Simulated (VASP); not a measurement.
# Mo3Pt (Pm-3m) in VASP: notebook

Runs on Mo3Pt. Level: PBEsol. Tasks: single point.

Everything below comes from runs of VASP 6.6.1. Logs are shortened: lines on timing, memory, paths and dates and some standing lists are left out, and cuts for length are marked.

### 1 The cell of the first run

Symmetry: Pm-3m, No. 221, cubic system. Conventional cell: a = 3.974 Å, b = 3.974 Å, c = 3.974 Å, α = 90.00°, β = 90.00°, γ = 90.00°. Within 3.7 Å of Mo (site symmetry 4/mmm) lie 8 Mo at 2.81 Å and 4 Pt at 2.81 Å. Within 3.7 Å of Pt (site symmetry m-3m) lie 12 Mo at 2.81 Å.

### 2 Single point, PBEsol

Contents of INCAR:

```
SYSTEM = Mo3Pt
PREC = Accurate
ENCUT = 500
EDIFF = 1E-6
ISMEAR = 1
SIGMA = 0.05
LREAL = .FALSE.
LASPH = .TRUE.
NELM = 120
ALGO = Normal
ISIF = 2
LWAVE = .FALSE.
LCHARG = .TRUE.
GGA = PS
LELF = .TRUE.
LVHAR = .TRUE.
NBANDS = 34
GGA_COMPAT = .FALSE.
```

Contents of KPOINTS:

```
Automatic mesh
0
G
  2 2 2
  0 0 0
```

Contents of POSCAR:

```
Mo3Pt
1.0
    3.9739840000      0.0000000000      0.0000000000
    0.0000000000      3.9739840000      0.0000000000
    0.0000000000      0.0000000000      3.9739840000
Mo Pt
3 1
Direct
    0.0000000000      0.5000000000      0.5000000000
    0.5000000000      0.0000000000      0.5000000000
    0.5000000000      0.5000000000      0.0000000000
    0.0000000000      0.0000000000      0.0000000000
```

Potentials or basis: VASP PAW PBE potentials, release 64 (Mo_sv, Pt).

Command:

```sh
$ cat potpaw_PBE.64/Mo_sv/POTCAR potpaw_PBE.64/Pt/POTCAR > POTCAR
$ mpirun -np 1 vasp_std > vasp.out
```

OUTCAR:

```text
SYSTEM = Mo3Pt
   PREC = Accurate
   ENCUT = 500
   EDIFF = 1E-6
   ISMEAR = 1
   LREAL = .FALSE.
   LASPH = .TRUE.
   NELM = 120
   ISIF = 2
   GGA = PS

 ion  position               nearest neighbor table
   1  0.000  0.500  0.500-   2 2.81   3 2.81   4 2.81   3 2.81   4 2.81   2 2.81   4 2.81   4 2.81
                             2 2.81   3 2.81   3 2.81   2 2.81
   2  0.500  0.000  0.500-   1 2.81   3 2.81   4 2.81   3 2.81   4 2.81   1 2.81   3 2.81   3 2.81
                             1 2.81   4 2.81   4 2.81   1 2.81
   3  0.500  0.500  0.000-   1 2.81   2 2.81   4 2.81   1 2.81   2 2.81   2 2.81   4 2.81   2 2.81
                             1 2.81   4 2.81   1 2.81   4 2.81
   4  0.000  0.000  0.000-   1 2.81   2 2.81   3 2.81   1 2.81   2 2.81   1 2.81   3 2.81   1 2.81
                             2 2.81   3 2.81   2 2.81   3 2.81

  LATTYP: Found a simple cubic cell.
 ALAT       =     3.9739840000

  Lattice vectors:

 A1 = (   3.9739840000,   0.0000000000,   0.0000000000)
 A2 = (   0.0000000000,   3.9739840000,   0.0000000000)
 A3 = (   0.0000000000,   0.0000000000,   3.9739840000)

Analysis of symmetry for initial positions (statically):
=====================================================================
 Subroutine PRICEL returns:
 Original cell was already a primitive cell.

 Routine SETGRP: Setting up the symmetry group for a
 simple cubic supercell.

 Subroutine GETGRP returns: Found 48 space group operations
 (whereof 48 operations were pure point group operations)
 out of a pool of 48 trial point group operations.

The static configuration has the point symmetry O_h .

Analysis of symmetry for dynamics (positions and initial velocities):
=====================================================================
 Subroutine PRICEL returns:
 Original cell was already a primitive cell.

 Routine SETGRP: Setting up the symmetry group for a
 simple cubic supercell.

 Subroutine GETGRP returns: Found 48 space group operations
 (whereof 48 operations were pure point group operations)
 out of a pool of 48 trial point group operations.

The dynamic configuration has the point symmetry O_h .

 Subroutine INISYM returns: Found 48 space group operations
 (whereof 48 operations are pure point group operations),
 and found     1 'primitive' translations

----------------------------------------------------------------------------------------

                                     Primitive cell

  volume of cell :      62.7593

  direct lattice vectors                    reciprocal lattice vectors
     3.973984000  0.000000000  0.000000000     0.251636645  0.000000000  0.000000000
     0.000000000  3.973984000  0.000000000     0.000000000  0.251636645  0.000000000
     0.000000000  0.000000000  3.973984000     0.000000000  0.000000000  0.251636645

  length of vectors
     3.973984000  3.973984000  3.973984000     0.251636645  0.251636645  0.251636645

  position of ions in fractional coordinates (direct lattice)
     0.000000000  0.500000000  0.500000000
     0.500000000  0.000000000  0.500000000
     0.500000000  0.500000000  0.000000000
     0.000000000  0.000000000  0.000000000

  ion indices of the primitive-cell ions
   primitive index   ion index
                 1           1
                 2           2
                 3           3
                 4           4

----------------------------------------------------------------------------------------

 KPOINTS: Automatic mesh

Automatic generation of k-mesh.
 Grid dimensions read from file:
 generate k-points for:    2    2    2

 Generating k-lattice:

  Cartesian coordinates                     Fractional coordinates (reciprocal lattice)
     0.125818322  0.000000000  0.000000000     0.500000000  0.000000000  0.000000000
     0.000000000  0.125818322  0.000000000     0.000000000  0.500000000  0.000000000
     0.000000000  0.000000000  0.125818322     0.000000000  0.000000000  0.500000000

  Length of vectors
     0.125818322  0.125818322  0.125818322

  Shift w.r.t. Gamma in fractional coordinates (k-lattice)
     0.000000000  0.000000000  0.000000000

 Subroutine IBZKPT returns following result:
 ===========================================

 Found      4 irreducible k-points:

 Following reciprocal coordinates:
            Coordinates               Weight
  0.000000  0.000000  0.000000      1.000000
  0.500000  0.000000  0.000000      3.000000
  0.500000  0.500000  0.000000      3.000000
  0.500000  0.500000  0.500000      1.000000
   k-points           NKPTS =      4   k-points in BZ     NKDIM =      4   number of bands    NBANDS=     34
   number of dos      NEDOS =    301   number of ions     NIONS =      4
   total plane-waves  NPLWV =  27000
   dimension x,y,z NGX =    30 NGY =   30 NGZ =   30
   dimension x,y,z NGXF=    60 NGYF=   60 NGZF=   60
   ions per type =               3   1
   NGX,Y,Z   is equivalent  to a cutoff of  12.55, 12.55, 12.55 a.u.
   NGXF,Y,Z  is equivalent  to a cutoff of  25.10, 25.10, 25.10 a.u.
 SYSTEM =  Mo3Pt
   PREC   = accura    normal or accurate (medium, high low for compatibility)
   ISTART =      0    job   : 0-new  1-cont  2-samecut
   ICHARG =      2    charge: 1-file 2-atom 10-const
   ISPIN  =      1    spin polarized calculation?
   LNONCOLLINEAR =      F non collinear calculations
   LSORBIT =      F    spin-orbit coupling
   LASPH  =      T    aspherical Exc in radial PAW
   ENCUT  =  500.0 eV  36.75 Ry    6.06 a.u.   7.25  7.25  7.25*2*pi/ulx,y,z
   NELM   =    120;   NELMIN=  2; NELMDL= -5     # of ELM steps
   EDIFF  = 0.1E-05   stopping-criterion for ELM
   LREAL  =      F    real-space projection
   EDIFFG = 0.1E-04   stopping-criterion for IOM
   NSW    =      0    number of steps for IOM
   IBRION =     -1    ionic relax: 0-MD 1-quasi-New 2-CG
   NFREE  =      0    steps in history (QN), initial steepest desc. (CG)
   ISIF   =      2    stress and relaxation
   ISYM   =      2    0-nonsym 1-usesym 2-fastsym
   POTIM  = 0.5000    time-step for ionic-motion
   TEBEG  =    0.0;   TEEND  =   0.0 temperature during run
   PSTRESS=    0.0 pullay stress
   NELECT =      52.0000    total number of electrons
   NUPDOWN=      -1.0000    fix difference up-down
   EMIN   =  10.00;   EMAX   =-10.00  energy-range for DOS
   EFERMI =   0.00;   METHOD = LEGACY
   ISMEAR =     1;   SIGMA  =   0.05  broadening in eV -4-tet -1-fermi 0-gaus
   EFERMI_NEDOS =   21; number of points for ismear=-14 and -15
   IALGO  =     38    algorithm
   IMIX   =      4    mixing-type and parameters
     AMIX     =   0.40;   BMIX     =  1.00
     AMIX_MAG =   1.60;   BMIX_MAG =  1.00
  volume/ion in A,a.u.               =      15.69       105.88
  Fermi-wavevector in a.u.,A,eV,Ry     =   1.537623  2.905686 32.168038  2.364284
  Thomas-Fermi vector in A             =   2.644106
   LORBIT       =      0    0 simple, 1 ext, 2 COOP (PROOUT), +10 PAW based schemes
   GGA     = PS    functional components
   LHFCALC =     F    Hartree Fock is set to
   AEXX    =    0.0000 exact exchange contribution
   IVDW    =     0    specifies the selected vdW correction
   LEPSILON=     F    determine dielectric tensor
   LRPA    =     F    only Hartree local field effects (RPA)
 non-spin polarized calculation
 Methfessel and Paxton  Order N= 1 SIGMA  =   0.05
  energy-cutoff  :      500.00
  volume of cell :       62.76
 maximum number of plane-waves:      1622
 NGX is ok and might be reduce to    30
   NGX = 15   NGY = 15   NGZ = 15

 number of electron      52.0000018 magnetization

 Free energy of the ion-electron system (eV)
  ---------------------------------------------------
  ext. energy  EPLUGINS =         0.00000000
  ---------------------------------------------------
  free energy    TOTEN  =       -41.23536319 eV

  energy without entropy =      -41.23245722  energy(sigma->0) =      -41.23439454

 E-fermi :  12.2549     XC(G=0): -13.4481

 val. band max:       12.2157339269   @ k =   0.5000   0.5000   0.0000
 cond. band min:      12.2680746814   @ k =   0.5000   0.5000   0.0000
 fundamental gap:      0.0523407544
 Fermi energy:        12.2548826559

 k-point     1 :       0.0000    0.0000    0.0000
  band No.  band energies     occupation
      1     -48.8401      2.00000
      2     -48.5950      2.00000
      3     -48.5950      2.00000
      4     -23.3036      2.00000
      5     -23.3036      2.00000
      6     -23.3036      2.00000
[... 26 lines left out ...]
     33      15.7584      0.00000
     34      16.5359      0.00000

 k-point     2 :       0.5000    0.0000    0.0000
  band No.  band energies     occupation
      1     -48.7580      2.00000
      2     -48.6771      2.00000
      3     -48.5942      2.00000
      4     -23.1320      2.00000
      5     -23.1320      2.00000
      6     -22.9818      2.00000
[... 26 lines left out ...]
     33      14.7010      0.00000
     34      16.5428      0.00000

 k-point     3 :       0.5000    0.5000    0.0000
  band No.  band energies     occupation
      1     -48.6763      2.00000
      2     -48.6756      2.00000
      3     -48.6756      2.00000
      4     -23.3011      2.00000
      5     -23.1488      2.00000
      6     -22.8866      2.00000
[... 26 lines left out ...]
     33      15.9361      0.00000
     34      16.1168      0.00000

 k-point     4 :       0.5000    0.5000    0.5000
  band No.  band energies     occupation
      1     -48.6751      2.00000
      2     -48.6751      2.00000
      3     -48.6751      2.00000
      4     -23.5394      2.00000
      5     -23.2858      2.00000
      6     -23.2858      2.00000
[... 26 lines left out ...]
     33      14.6367      0.00000
     34      15.8755      0.00000

------------------------ aborting loop because EDIFF is reached ----------------------------------------

  FORCE on cell =-STRESS in cart. coord.  units (eV):
  Direction    XX          YY          ZZ          XY          YZ          ZX
  --------------------------------------------------------------------------------------
  -------------------------------------------------------------------------------------
  Total       -1.9301816     -1.9301816     -1.9301816     -0.0000000     -0.0000000      0.0000000
  in kB      -49.2754293    -49.2754293    -49.2754293     -0.0000000     -0.0000000      0.0000000
  external PRESSURE =     -49.2754293 kB  Pullay stress =       0.0000000 kB

 VOLUME and BASIS-vectors are now :
 -----------------------------------------------------------------------------
  energy-cutoff  :      500.00
  volume of cell :       62.76
      direct lattice vectors                 reciprocal lattice vectors
     3.973984000  0.000000000  0.000000000     0.251636645  0.000000000  0.000000000
     0.000000000  3.973984000  0.000000000     0.000000000  0.251636645  0.000000000
     0.000000000  0.000000000  3.973984000     0.000000000  0.000000000  0.251636645

 POSITION                                       TOTAL-FORCE (eV/Angst)
 -----------------------------------------------------------------------------------
      0.00000      1.98699      1.98699         0.000000      0.000000      0.000000
      1.98699      0.00000      1.98699         0.000000      0.000000      0.000000
      1.98699      1.98699      0.00000         0.000000      0.000000      0.000000
      0.00000      0.00000      0.00000         0.000000      0.000000      0.000000
 -----------------------------------------------------------------------------------
    total drift:                                0.000000      0.000000     -0.000000

  FREE ENERGIE OF THE ION-ELECTRON SYSTEM (eV)
  ---------------------------------------------------
  free  energy   TOTEN  =       -41.2353631950 eV

  energy  without entropy=      -41.2324572203  energy(sigma->0) =      -41.23439454
```

Wall time 14 s (1 thread of Intel Xeon 8259CL, shared host); peak memory 0.17 GiB.

Results:

```yaml
Free_energy: -41.2354 eV
Pressure: -4.9 GPa
Band_gap_on_the_k_mesh: zero (bands 26 and 27 overlap by 2.39 eV)
```

Caveat: the k points lie up to 0.79 Å⁻¹ apart, too coarse for converged energies and pressures of a metal; the PAW data sets were made with another functional, which shifts forces and pressure a little; spin-orbit coupling is left out, which moves the levels of the heavy elements.

### 3 Single point, PBEsol

Contents of INCAR:

```
  ALGO = Normal
  EDIFF = 1E-6
  ENCUT = 500
  GGA = PS
  GGA_COMPAT = F
  ISIF = 2
  ISMEAR = 1
  LASPH = T
  LCHARG = F
  LREAL = F
  LWAVE = F
  NBANDS = 34
  NELM = 120
  PREC = Accurate
  SIGMA = 0.05
```

Contents of KPOINTS:

```
k-points
0
Gamma
  3 3 3
```

POSCAR is that of step 2.

Potentials or basis: VASP PAW PBE potentials, release 64 (Mo_sv, Pt).

Command:

```sh
$ cat potpaw_PBE.64/Mo_sv/POTCAR potpaw_PBE.64/Pt/POTCAR > POTCAR
$ mpirun -np 1 vasp_std > vasp.out
```

Wall time 9.9 s (1 thread of Intel Xeon 8259CL, shared host); peak memory 0.16 GiB.

Results (log left out):

```
Free energy            : -42.9920 eV
Pressure               : -10.3 GPa
Band gap on the k mesh : zero (bands 26 and 27 overlap by 3.35 eV)
```

Levels at points of the mesh, in eV from the Fermi level:
```csv
k point,band 22,band 23,band 24,band 25,band 26,band 27,band 28,band 29
"(0.00, 0.00, 0.00)",-1.66,0.36,0.36,2.88,2.88,2.88,3.19,3.19
```

Caveat: the k points lie up to 0.53 Å⁻¹ apart, too coarse for converged energies and pressures of a metal; the PAW data sets were made with another functional, which shifts forces and pressure a little; spin-orbit coupling is left out, which moves the levels of the heavy elements.

### 4 Single point, PBEsol

Contents of INCAR:

```
SYSTEM = Mo3Pt
  ALGO = Normal
  EDIFF = 1E-6
  ENCUT = 500
  GGA = PS
  GGA_COMPAT = .False.
  ISIF = 2
  ISMEAR = 1
  LASPH = .True.
  LCHARG = .True.
  LELF = .True.
  LREAL = .False.
  LVHAR = .True.
  LWAVE = .False.
  NBANDS = 34
  NELM = 120
  PREC = Accurate
  SIGMA = 0.05
```

Contents of KPOINTS:

```
k-points
0
Gamma
  4 4 4
  0 0 0
```

POSCAR is that of step 3.

Command:

```sh
$ cat potpaw_PBE.64/Mo_sv/POTCAR potpaw_PBE.64/Pt/POTCAR > POTCAR
$ mpirun -np 1 vasp_std > vasp.out
```

Wall time 21 s (1 thread of Intel Xeon 8259CL, shared host); peak memory 0.17 GiB.

The run converged. Its results:

| Quantity | Value |
| --- | --- |
| Free energy | -42.7262 eV |
| Pressure | -9.6 GPa |
| Band gap on the k mesh | zero (bands 26 and 27 overlap by 3.58 eV) |

Levels at points of the mesh, in eV from the Fermi level:
| k point | band 23 | band 24 | band 25 | band 26 | band 27 | band 28 | band 29 | band 30 |
| --- | --- | --- | --- | --- | --- | --- | --- | --- |
| (0.00, 0.00, 0.00) | 0.19 | 0.19 | 2.69 | 2.69 | 2.69 | 3.00 | 3.00 | 3.20 |
| (0.50, 0.00, 0.00) | -2.31 | -0.21 | -0.06 | -0.06 | 0.59 | 0.89 | 1.00 | 1.00 |
| (0.50, 0.50, 0.00) | -2.05 | -2.05 | -1.99 | 0.28 | 0.28 | 0.39 | 0.40 | 0.40 |
| (0.50, 0.50, 0.50) | -1.11 | -1.11 | 0.64 | 0.64 | 0.64 | 1.58 | 2.42 | 2.42 |

Caveat: the k points lie up to 0.40 Å⁻¹ apart, too coarse for converged energies and pressures of a metal; the PAW data sets were made with another functional, which shifts forces and pressure a little; spin-orbit coupling is left out, which moves the levels of the heavy elements.

### 5 Single point, PBEsol

Contents of INCAR:

```
SYSTEM = Mo3Pt
PREC = Accurate
ENCUT = 500
EDIFF = 1E-6
ISMEAR = 1
SIGMA = 0.05
LREAL = .FALSE.
LASPH = .TRUE.
NELM = 120
ALGO = Normal
ISIF = 2
LWAVE = .FALSE.
LCHARG = .FALSE.
GGA = PS
NBANDS = 34
GGA_COMPAT = .FALSE.
```

Contents of KPOINTS:

```
Automatic mesh
0
G
  5 5 5
  0 0 0
```

POSCAR is that of step 4.

Command:

```sh
$ cat potpaw_PBE.64/Mo_sv/POTCAR potpaw_PBE.64/Pt/POTCAR > POTCAR
$ mpirun -np 1 vasp_std > vasp.out
```

It took 16 s on 1 thread of Intel Xeon 8259CL, shared host; peak memory 0.17 GiB.

Results (log left out):

| Item | Value |
| --- | --- |
| Free energy | -42.6571 eV |
| Pressure | -10.0 GPa |
| Band gap on the k mesh | zero (bands 26 and 27 overlap by 3.27 eV) |

Levels at points of the mesh, in eV from the Fermi level:
```csv
k point,band 23,band 24,band 25,band 26,band 27,band 28
"(0.00, 0.00, 0.00)",0.37,0.37,2.87,2.87,2.87,3.15
```

Caveat: the cell stands under tension; the PAW data sets were made with another functional, which shifts forces and pressure a little; spin-orbit coupling is left out, which moves the levels of the heavy elements.

### 6 Summary

```tsv
k mesh	gap on the mesh (eV)	pressure (GPa)
2 × 2 × 2	none	-4.9
3 × 3 × 3	none	-10.3
4 × 4 × 4	none	-9.6
5 × 5 × 5	none	-10.0
```

Alike in all rows: task single point; level PBEsol; potentials or basis VASP PAW PBE potentials, release 64 (Mo_sv, Pt); no spin polarisation; cell as given; cutoff (eV) 500; smearing methfessel-paxton 0.05 eV.

Caveats: some runs use coarse meshes; the PAW data sets were made with another functional, which shifts forces and pressure a little; spin-orbit coupling is left out, which moves the levels of the heavy elements; the cell stands under tension (at least some runs).

Total energies depend on the potentials used, so only differences within one code and one set of settings carry meaning.

The gap in the log of VASP goes by the Fermi energy; the results here count the filled bands.